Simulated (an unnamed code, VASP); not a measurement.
## C (amorphous carbon): VASP beside the unnamed code

Wanted: the spread between two codes on one cell, functional and k mesh. Of the first pair: The structure shown is the start of the unnamed-code relaxation below; VASP solves that cell, so the two are compared at the walk's first step.

Main program and level: unnamed code; plane waves, with VASP 6.6.1 beside it; PBE.

### 1. The starting structure

The cell holds 174 atoms: 174 C. Cell: a = 11.046 Å, b = 11.064 Å, c = 11.045 Å, α = 89.2°, β = 90.5°, γ = 89.6°. As first built, before any earlier steps moved the atoms or strained the cell (in the runner's words): 174 atoms (174 C) placed at random at 2.27 g/cm^3, melted at 5500 K for 10 ps at fixed volume with the Tersoff potential (Tersoff, Phys. Rev. B 39, 5566 (1989)). Quenched from 5500 K to 100 K at 120 K/ps and fixed volume, held 5 ps.

### 2. The unnamed code: relaxation, PBE

The unnamed code runs on its default PAW (the set named soft_2) files.

The two programs are compared at the cell with which this relaxation starts, whose forces are those of its first step.

Contents of input.yaml:

```yaml
crystal:
  lattice:
    - [11.0461, 0.03688, -0.04815]
    - [0.03688, 11.06354, 0.0796]
    - [-0.04815, 0.0796, 11.04481]
  atoms:
    - { symbol: C, position: [0.04355, 0.30641, 0.3593] }
    - { symbol: C, position: [0.77522, 0.35301, 0.94285] }
    - { symbol: C, position: [0.20082, 0.9684, 0.69432] }
    - { symbol: C, position: [0.51762, 0.0963, 0.13141] }
    - { symbol: C, position: [0.24704, 0.26685, 0.46887] }
    - { symbol: C, position: [0.30074, 0.73385, 0.52005] }
    - { symbol: C, position: [0.70555, 0.28237, 0.37438] }
    - { symbol: C, position: [0.863, 0.29546, 0.74941] }
    - { symbol: C, position: [0.57542, 0.52405, 0.46775] }
    - { symbol: C, position: [0.24504, 0.41372, 0.02228] }
    - { symbol: C, position: [0.71165, 0.82348, 0.16547] }
    - { symbol: C, position: [0.13676, 0.92972, 0.95791] }
    - { symbol: C, position: [0.10029, 0.13991, 0.15646] }
    - { symbol: C, position: [0.04164, 0.66427, 0.22833] }
    - { symbol: C, position: [0.94726, 0.45982, 0.10035] }
    - { symbol: C, position: [0.46408, 0.53957, 0.71611] }
    - { symbol: C, position: [0.49565, 0.24561, 0.61777] }
    - { symbol: C, position: [0.89618, 0.81319, 0.79334] }
    - { symbol: C, position: [0.98347, 0.09898, 0.93649] }
    - { symbol: C, position: [0.36774, 0.63172, 0.46225] }
    - { symbol: C, position: [0.78637, 0.58873, 0.40365] }
    - { symbol: C, position: [0.64211, 0.56442, 0.19429] }
    - { symbol: C, position: [0.65439, 0.00178, 0.53335] }
    - { symbol: C, position: [0.40933, 0.34939, 0.63935] }
    - { symbol: C, position: [0.48599, 0.66493, 0.75165] }
    - { symbol: C, position: [0.79891, 0.00766, 0.83415] }
    - { symbol: C, position: [0.43001, 0.48405, 0.61647] }
    - { symbol: C, position: [0.28237, 0.92873, 0.78239] }
    - { symbol: C, position: [0.12059, 0.06031, 0.2611] }
    - { symbol: C, position: [0.11255, 0.60834, 0.3225] }
[... 138 atom lines left out ...]
    - { symbol: C, position: [0.94525, 0.68692, 0.83483] }
    - { symbol: C, position: [0.83544, 0.57779, 0.27839] }
    - { symbol: C, position: [0.87825, 0.12026, 0.99389] }
    - { symbol: C, position: [0.16986, 0.07538, 0.37315] }
    - { symbol: C, position: [0.80255, 0.88418, 0.85452] }
    - { symbol: C, position: [0.20372, 0.73687, 0.60014] }
kpoints:
  mp_grid: { grid: [1, 1, 1] }
hamiltonian:
  xc: pbe
scf:
  occupations: { method: gaussian, width: 0.05 }
output:
  forces: true
  eigenvalues: true
  stress: true
relax:
  f_tol: 0.05
  max_steps: 70
```

The run is started by

```
$ dft run input.yaml --threads 4 --pin off --max-ram 8192MiB --backend cpu --events-out ev --progress --plain --runs-dir out
```

Numbers of over 12 decimals in the logs are rounded to 6 here.

The log of the run:

```text
Warning: output.stress: scf.convergence.dr2_threshold = 1e-7 eV (the SCF's general default) is looser than the 1.08e-8 eV advised for a printed stress (1e-10 eV for each atom of the cell: 174, of which 108 are counted). What an SCF threshold leaves in a stress goes as its square root, and in the free energy as the threshold itself, and one threshold admits the most on a small cell: [figures from the program's tests c [...]
Engine: dft, aarch64-unknown-linux-gnu
Pseudopotentials: kind: paw
Pseudopotential: C, paw, valence charge 4, recommended cutoff 420 eV (normal), C.paw
Functional definition: PBE
  parameter kappa = 0.804
  parameter beta = 0.066725
  exchange = pbe_x(kappa = kappa, mu = beta*pi^2/3)
  correlation = pbe_c(beta = beta)
Crystal: 174 atoms, lattice volume = 1349.664 Å³
Basis set: ecut = 420 eV, 26401 PW (Γ), exchange–correlation on 150×150×150 points (8 copies of the dense FFT grid, shifted against one another)
Bands: 522, of which v1, the nominal top of the filled ones, is band 348 counted from 1 (347 counted from 0)
Symmetry: 1 space group operations
Space group: P1 (ITA 1), of the structure as read, at distance tolerance 1.1e-4 Å
k-points: 1
Non-local potential: C, projectors of the file, l = 0: 2, l = 1: 2, l = 2: 1
PAW form: soft (Blöchl's): semilocal exchange-correlation on the pseudo side does not see the compensation charge
PAW one-centre angular grid: C, 110 points (default); XC on 64 Gauss nodes
Initial density: superposition of atomic densities (neutral atoms: chi_scale 0, normalization atom), corrected by the library's trained network
Initial wavefunctions: pseudopotential atomic-orbital guess
Functional: x = pbe(κ = 0.804, μ = 0.219515), c = pbe(β = 0.066725)
SCF iter   1: F=—  HF=-43517.191572 eV  |F-HF|=—  |Δ(HF+E_count)|=         —  Δρ=1.54e-2  dr2=6.48e0  ethr=1.77e-3  ⟨swp⟩=6.0  Hψ=2315  notcnv=0  defer=103
preconditioner: auto → LDOS  [insulator: Δε(μ)=0.146 eV  Ē_g=14.834 eV  σ=0.050 eV  W_gap=0.96  n_scr=340 (ndim 8)  ℏωp=26.7 eV  f_vac=0.025  D(μ)=5.44/eV (n_scr^D=18)  ε∞_Penn≈4.2  β→1.0]
SCF iter   2: F=—  HF=-43517.379201 eV  |F-HF|=—  |Δ(HF+E_count)|=   1.88e-1  Δρ=1.34e-2  dr2=7.11e0  ethr=9.32e-4  ⟨swp⟩=2.0  Hψ=823  notcnv=0  defer=166
SCF iter   3: F=—  HF=-43516.262895 eV  |F-HF|=—  |Δ(HF+E_count)|=    1.12e0  Δρ=2.83e-3  dr2=1.99e-1  ethr=9.32e-4  ⟨swp⟩=2.0  Hψ=613  notcnv=0  defer=166
SCF iter   4: F=—  HF=-43516.232102 eV  |F-HF|=—  |Δ(HF+E_count)|=   3.08e-2  Δρ=1.18e-3  dr2=3.77e-2  ethr=2.86e-5  ⟨swp⟩=2.0  Hψ=669  notcnv=0  defer=166
SCF iter   5: F=—  HF=-43516.223689 eV  |F-HF|=—  |Δ(HF+E_count)|=   8.41e-3  Δρ=3.59e-4  dr2=2.82e-3  ethr=5.42e-6  ⟨swp⟩=2.0  Hψ=707  notcnv=0  defer=166
SCF iter   6: F=—  HF=-43516.223402 eV  |F-HF|=—  |Δ(HF+E_count)|=   2.86e-4  Δρ=1.31e-4  dr2=2.45e-4  ethr=4.05e-7  ⟨swp⟩=2.0  Hψ=635  notcnv=0  defer=166
SCF iter   7: F=-43516.223411 eV  HF=-43516.223421 eV  |F-HF|=9.51e-6  |Δ(HF+E_count)|=   1.87e-5  Δρ=5.16e-5  dr2=3.35e-5  ethr=8.98e-9  ⟨swp⟩=17.0  Hψ=3454  notcnv=0
SCF 1 converged in 7 iterations: F = -43516.223411 eV  dr2 = 3.35e-5
  greatest PAW one-centre occupation: 0.727 electrons in one spin orbital (limit 2), on the C atom at site 53 (counted from 0), in its partial waves of l = 0
relax step   1: F+E_penalty+E_count = -43516.22341148 eV  Δ(F+E_penalty+E_count) = +0.000e0 eV  max|allowed force component| = 5.219e-1 eV/Å  Δτ_max = 0.0000 Å  (7 SCF iters, dr2 threshold 6.25e-5 eV, accepted)
Initial density: handed on by an earlier stage of this run
Initial wavefunctions: those handed on with the density
iter 1 solved again at ethr=3.98e-5 eV; its pass at ethr=3.10e-3 eV (dr2=2.77e-1 eV) is discarded
SCF iter   1: F=—  HF=-43516.522974 eV  |F-HF|=—  |Δ(HF+E_count)|=         —  Δρ=5.17e-3  dr2=2.71e-1  ethr=3.98e-5  ⟨swp⟩=2.0  Hψ=1398  notcnv=0  defer=166
preconditioner: auto → LDOS  [insulator: Δε(μ)=0.162 eV  Ē_g=14.772 eV  σ=0.050 eV  W_gap=0.98  n_scr=340 (ndim 8)  ℏωp=26.7 eV  f_vac=0.026  D(μ)=3.42/eV (n_scr^D=6)  ε∞_Penn≈4.3  β→1.0]
[...]
- { symbol: C, position: [0.773678, 0.659615, 0.661495] }
    - { symbol: C, position: [0.886257, 0.146126, 0.394958] }
    - { symbol: C, position: [0.512100, 0.597626, 0.993839] }
    - { symbol: C, position: [0.789401, 0.456220, 0.483022] }
    - { symbol: C, position: [0.968296, 0.427162, 0.892929] }
    - { symbol: C, position: [0.335363, 0.782331, 0.144822] }
    - { symbol: C, position: [0.761739, 0.212167, 0.734303] }
    - { symbol: C, position: [0.815456, 0.347949, 0.403665] }
    - { symbol: C, position: [0.752062, 0.507528, 0.209785] }
    - { symbol: C, position: [0.369178, 0.749589, 0.272397] }
    - { symbol: C, position: [0.735738, 0.948690, 0.146507] }
    - { symbol: C, position: [0.090131, 0.806910, 0.930323] }
    - { symbol: C, position: [0.618449, 0.875274, 0.349607] }
    - { symbol: C, position: [0.107102, 0.721939, 0.134250] }
    - { symbol: C, position: [0.406707, 0.511331, 0.924552] }
    - { symbol: C, position: [0.620554, 0.170366, 0.185076] }
    - { symbol: C, position: [0.174412, 0.128799, 0.054971] }
    - { symbol: C, position: [0.00369975, 0.972410, 0.495080] }
    - { symbol: C, position: [0.869388, 0.464321, 0.591623] }
    - { symbol: C, position: [0.713415, 0.846952, 0.951437] }
    - { symbol: C, position: [0.649953, 0.279766, 0.753682] }
    - { symbol: C, position: [0.204612, 0.813914, 0.138603] }
    - { symbol: C, position: [0.699322, 0.177699, 0.295492] }
    - { symbol: C, position: [0.345680, 0.019803, 0.964307] }
[...]
- { symbol: C, position: [0.420325, 0.779340, 0.060492] }
    - { symbol: C, position: [0.796369, 0.782411, 0.614737] }
    - { symbol: C, position: [0.944953, 0.685716, 0.835221] }
    - { symbol: C, position: [0.835174, 0.576858, 0.279513] }
    - { symbol: C, position: [0.876423, 0.119411, 0.994435] }
    - { symbol: C, position: [0.170816, 0.075683, 0.373516] }
    - { symbol: C, position: [0.803351, 0.883673, 0.854818] }
    - { symbol: C, position: [0.203968, 0.738832, 0.602439] }
```

It took 1.8 min on 4 threads of Arm Neoverse V2, shared host; peak memory 2.1 GiB.

### 3. VASP: single point, PBE, start cell, pair 1

The same cell, functional, mesh and smearing now go to VASP, with its own data sets.

Lines of VASP's logs that name or quote its potential files are left out.

Contents of INCAR:

```
SYSTEM = C
PREC = Accurate
ENCUT = 520
EDIFF = 1E-06
NELM = 120
ISMEAR = 0
SIGMA = 0.05
LREAL = Auto
ALGO = Normal
GGA = PE
NBANDS = 469
LORBIT = 11
LWAVE = .FALSE.
LCHARG = .FALSE.
ISIF = 2
LASPH = .TRUE.
GGA_COMPAT = .FALSE.
EFERMI = MIDGAP
```

Contents of POSCAR:

```
C
1.0
   11.0461000000      0.0368800000     -0.0481500000
    0.0368800000     11.0635400000      0.0796000000
   -0.0481500000      0.0796000000     11.0448100000
C
174
Direct
    0.0435538222      0.3064112759      0.3593005927
    0.7752219588      0.3530116718      0.9428525442
    0.2008235241      0.9683994543      0.6943157063
    0.5176193919      0.0963028339      0.1314063047
    0.2470405552      0.2668465319      0.4688676418
    0.3007374513      0.7338530645      0.5200511194
    0.7055533516      0.2823669690      0.3743836230
    0.8630003138      0.2954587045      0.7494139738
    0.5754243697      0.5240497685      0.4677484105
    0.2450380494      0.4137183572      0.0222789347
    0.7116536743      0.8234780699      0.1654729479
    0.1367573578      0.9297210863      0.9579140853
    0.1002863998      0.1399142655      0.1564618689
    0.0416432616      0.6642710526      0.2283270737
    0.9472640472      0.4598236473      0.1003465702
    0.4640806481      0.5395725395      0.7161096940
    0.4956488955      0.2456127286      0.6177666000
    0.8961813565      0.8131934934      0.7933428398
    0.9834730495      0.0989814071      0.9364919186
    0.3677369730      0.6317185151      0.4622462262
    0.7863701327      0.5887327561      0.4036466535
    0.6421125399      0.5644173067      0.1942894537
    0.6543861789      0.0017816587      0.5333515809
    0.4093299102      0.3493919365      0.6393498518
    0.4859877804      0.6649268803      0.7516536846
    0.7989138232      0.0076591673      0.8341526953
    0.4300098047      0.4840467305      0.6164682645
    0.2823730293      0.9287269436      0.7823918743
    0.1205898613      0.0603124357      0.2611005107
    0.1125458797      0.6083385598      0.3225039937
[... 138 atom lines left out ...]
    0.9452533811      0.6869217822      0.8348296599
    0.8354437641      0.5777923891      0.2783872555
    0.8782484842      0.1202595763      0.9938889852
    0.1698597075      0.0753766676      0.3731507162
    0.8025489804      0.8841819667      0.8545155461
    0.2037208597      0.7368722374      0.6001419788
```

Contents of KPOINTS:

```
Automatic mesh
0
Gamma
1 1 1
0 0 0
```

The projector-augmented-wave data sets are C (PBE family, release 64).

The run is started by

```
$ export OMP_NUM_THREADS=3
$ mpirun -np 1 vasp_gam
```

The log of the run:

```text
[banner, memory and clock lines left out]
running    1 mpi-ranks, on    1 nodes
[...]
Offloading initialized ...    1 GPUs detected
[...]
LDA part: xc-table for (Slater+PW92), standard interpolation
 POSCAR, INCAR and KPOINTS ok, starting setup
[...]
entering main loop
       N       E                     dE             d eps       ncg     rms          rms(c)
DAV:   1     0.482202978507E+04    0.48220E+04   -0.41385E+05   938   0.150E+03
DAV:   2    -0.108262187042E+04   -0.59047E+04   -0.55561E+04  1183   0.345E+02
DAV:   3    -0.153376446564E+04   -0.45114E+03   -0.43697E+03  1140   0.933E+01
DAV:   4    -0.154659240174E+04   -0.12828E+02   -0.12711E+02  1084   0.167E+01
[...]
DAV:  18    -0.145762075475E+04   -0.95014E-05   -0.17441E-05  1012   0.619E-03    0.647E-03
DAV:  19    -0.145762075726E+04   -0.25149E-05   -0.60212E-06   964   0.365E-03    0.252E-03
DAV:  20    -0.145762075757E+04   -0.30850E-06   -0.86881E-07   652   0.152E-03
   1 F= -.14576208E+04 E0= -.14576191E+04  d E =-.332876E-02
```

OUTCAR, selected parts (step 3):

```text
  FREE ENERGIE OF THE ION-ELECTRON SYSTEM (eV)
  ---------------------------------------------------
  free  energy   TOTEN  =     -1457.6207575690 eV

  energy  without entropy=    -1457.6174288120  energy(sigma->0) =    -1457.61909319
```

The run ends at a pressure of 9.74 GPa, with forces up to 0.59 eV/Å.

### 4. Differences

Known differences besides the potentials themselves: the cutoff is 420 eV in the unnamed code and 520 eV in VASP (PREC = Accurate, projectors in real space). Total energies have different zeros and are not compared.

Forces on 8 of the 174 atoms, those with the largest forces and the largest differences (eV/Å; atoms numbered as in POSCAR):

| atom | unnamed code x, y, z | VASP x, y, z |
| --- | --- | --- |
| C34 | -0.009, -0.336, -0.294 | -0.012, -0.366, -0.323 |
| C42 | 0.238, 0.196, -0.432 | 0.293, 0.241, -0.445 |
| C100 | -0.130, -0.522, 0.172 | -0.140, -0.546, 0.182 |
| C125 | -0.251, 0.366, 0.247 | -0.279, 0.412, 0.266 |
| C126 | 0.345, 0.287, 0.169 | 0.376, 0.307, 0.186 |
| C141 | 0.075, 0.470, 0.182 | 0.075, 0.483, 0.196 |
| C142 | 0.138, -0.387, -0.210 | 0.159, -0.431, -0.224 |
| C169 | -0.250, -0.294, 0.028 | -0.282, -0.375, 0.031 |

The forces differ by 16 meV/Å r.m.s., which is 9.7 % of the r.m.s. force of 0.166 eV/Å (both taken over all components).

### 5. The unnamed code: relaxation, PBE

This run makes the geometry at which the two programs are then compared.

The structure compared here is the end of the unnamed-code relaxation.

This is the run of step 2 again, met here at its other cell.

### 6. VASP: single point, PBE, relaxed atoms in a fixed cell, pair 2

The same cell, functional, mesh and smearing now go to VASP, with its own data sets.

Changes to INCAR since step 3:

```diff
@@ -2,3 +2,3 @@
 PREC = Accurate
-ENCUT = 520
+ENCUT = 600
 EDIFF = 1E-06
```

Contents of POSCAR:

```
C
1.0
   11.0461000000      0.0368800000     -0.0481500000
    0.0368800000     11.0635400000      0.0796000000
   -0.0481500000      0.0796000000     11.0448100000
C
174
Direct
    0.0449200000      0.3077600000      0.3607000000
    0.7749800000      0.3512700000      0.9428400000
    0.2002700000      0.9684600000      0.6945200000
    0.5165700000      0.0935700000      0.1329900000
    0.2491800000      0.2672500000      0.4687300000
    0.3015300000      0.7352700000      0.5215000000
    0.7047500000      0.2848900000      0.3719000000
    0.8631000000      0.2938900000      0.7478900000
    0.5736300000      0.5243800000      0.4683900000
    0.2447900000      0.4125600000      0.0234500000
    0.7112400000      0.8227000000      0.1645300000
    0.1364300000      0.9287800000      0.9573900000
    0.1004400000      0.1406600000      0.1567700000
    0.0417200000      0.6644600000      0.2293200000
    0.9466900000      0.4598000000      0.1009400000
    0.4637800000      0.5399200000      0.7160100000
    0.4937300000      0.2452800000      0.6163800000
    0.8963400000      0.8119000000      0.7935500000
    0.9815400000      0.0970400000      0.9359400000
    0.3666800000      0.6326600000      0.4630200000
    0.7853100000      0.5886900000      0.4050000000
    0.6407000000      0.5640400000      0.1954600000
    0.6551600000      0.0039800000      0.5309700000
    0.4081400000      0.3498200000      0.6398400000
    0.4868200000      0.6656300000      0.7502800000
    0.7985800000      0.0075400000      0.8332600000
    0.4276000000      0.4836100000      0.6166300000
    0.2827600000      0.9293400000      0.7821600000
    0.1214600000      0.0603000000      0.2610800000
    0.1125000000      0.6079700000      0.3237400000
[... 138 atom lines left out ...]
    0.9449500000      0.6857200000      0.8352200000
    0.8351700000      0.5768600000      0.2795100000
    0.8764200000      0.1194100000      0.9944300000
    0.1708200000      0.0756800000      0.3735200000
    0.8033500000      0.8836700000      0.8548200000
    0.2039700000      0.7388300000      0.6024400000
```

KPOINTS is that of step 3.

The log of the run:

```text
[... set-up lines as in an earlier step ...]
 entering main loop
       N       E                     dE             d eps       ncg     rms          rms(c)
DAV:   1     0.522024245260E+04    0.52202E+04   -0.44842E+05   938   0.168E+03
DAV:   2    -0.103892347863E+04   -0.62592E+04   -0.58895E+04  1175   0.362E+02
DAV:   3    -0.152998823053E+04   -0.49106E+03   -0.47523E+03  1140   0.980E+01
DAV:   4    -0.154429067178E+04   -0.14302E+02   -0.14173E+02  1116   0.176E+01
[...]
DAV:  18    -0.145827457331E+04   -0.83013E-05   -0.15341E-05  1052   0.600E-03    0.634E-03
DAV:  19    -0.145827457666E+04   -0.33449E-05   -0.60392E-06   964   0.382E-03    0.265E-03
DAV:  20    -0.145827457703E+04   -0.37552E-06   -0.96642E-07   644   0.162E-03
   1 F= -.14582746E+04 E0= -.14582718E+04  d E =-.548221E-02
```

OUTCAR, selected parts (step 6):

```text
  FREE ENERGIE OF THE ION-ELECTRON SYSTEM (eV)
  ---------------------------------------------------
  free  energy   TOTEN  =     -1458.2745770342 eV

  energy  without entropy=    -1458.2690948285  energy(sigma->0) =    -1458.27183593
```

The run ends at a pressure of 6.98 GPa, with forces up to 0.086 eV/Å.

### 7. Side by side

What differs besides the data sets and the points named for the pairs above, as far as they apply: the cutoff is 420 eV in the unnamed code and 600 eV in VASP (PREC = Accurate, projectors in real space). Total energies have different zeros and are not compared.

The two programs side by side:

| quantity | unnamed code | VASP | difference |
| --- | --- | --- | --- |
| pressure (GPa) | 6.97 | 6.98 | 0.00 |
| gap on the k mesh (eV) | 0.155 | 0.155 | 0.000 |

The largest component of a force difference here is 68 meV/Å. A gap on the mesh is an upper bound, since the band edges may lie between its points.

### 8. Results

| Quantity | Value |
| --- | --- |
| r.m.s. force difference (single point, PBE, start cell, pair 1) | 16 meV/Å |
| r.m.s. force difference (single point, PBE, relaxed atoms in a fixed cell, pair 2) | 15 meV/Å |

What this shows: The r.m.s. force difference is 16 meV/Å (single point, PBE, start cell, pair 1), beyond the 12 meV/Å picked in this series as the mark of a large difference. What causes the difference of the single point, PBE, start cell, pair 1 pair stays open here. What causes the difference of the single point, PBE, relaxed atoms in a fixed cell, pair 2 pair stays open here. Such differences can come from data sets, numerical settings and the points named under the comparisons, not from the functional's error against experiment.

[Lines on the potential files, build, host, timing and source positions are cut from VASP's logs without a mark.]

[Logs are printed without paths, hosts, clocks, repeated set-up lines and the standing remarks that a program may print on its own settings, such as how far it seeks lower states.]

[Hosts, paths, dates, database ids (printed as entryN), source tags and the programs' standing remarks are cut or masked in the printed files.]

[VASP runs that did not converge can be left out without a line of their own.]
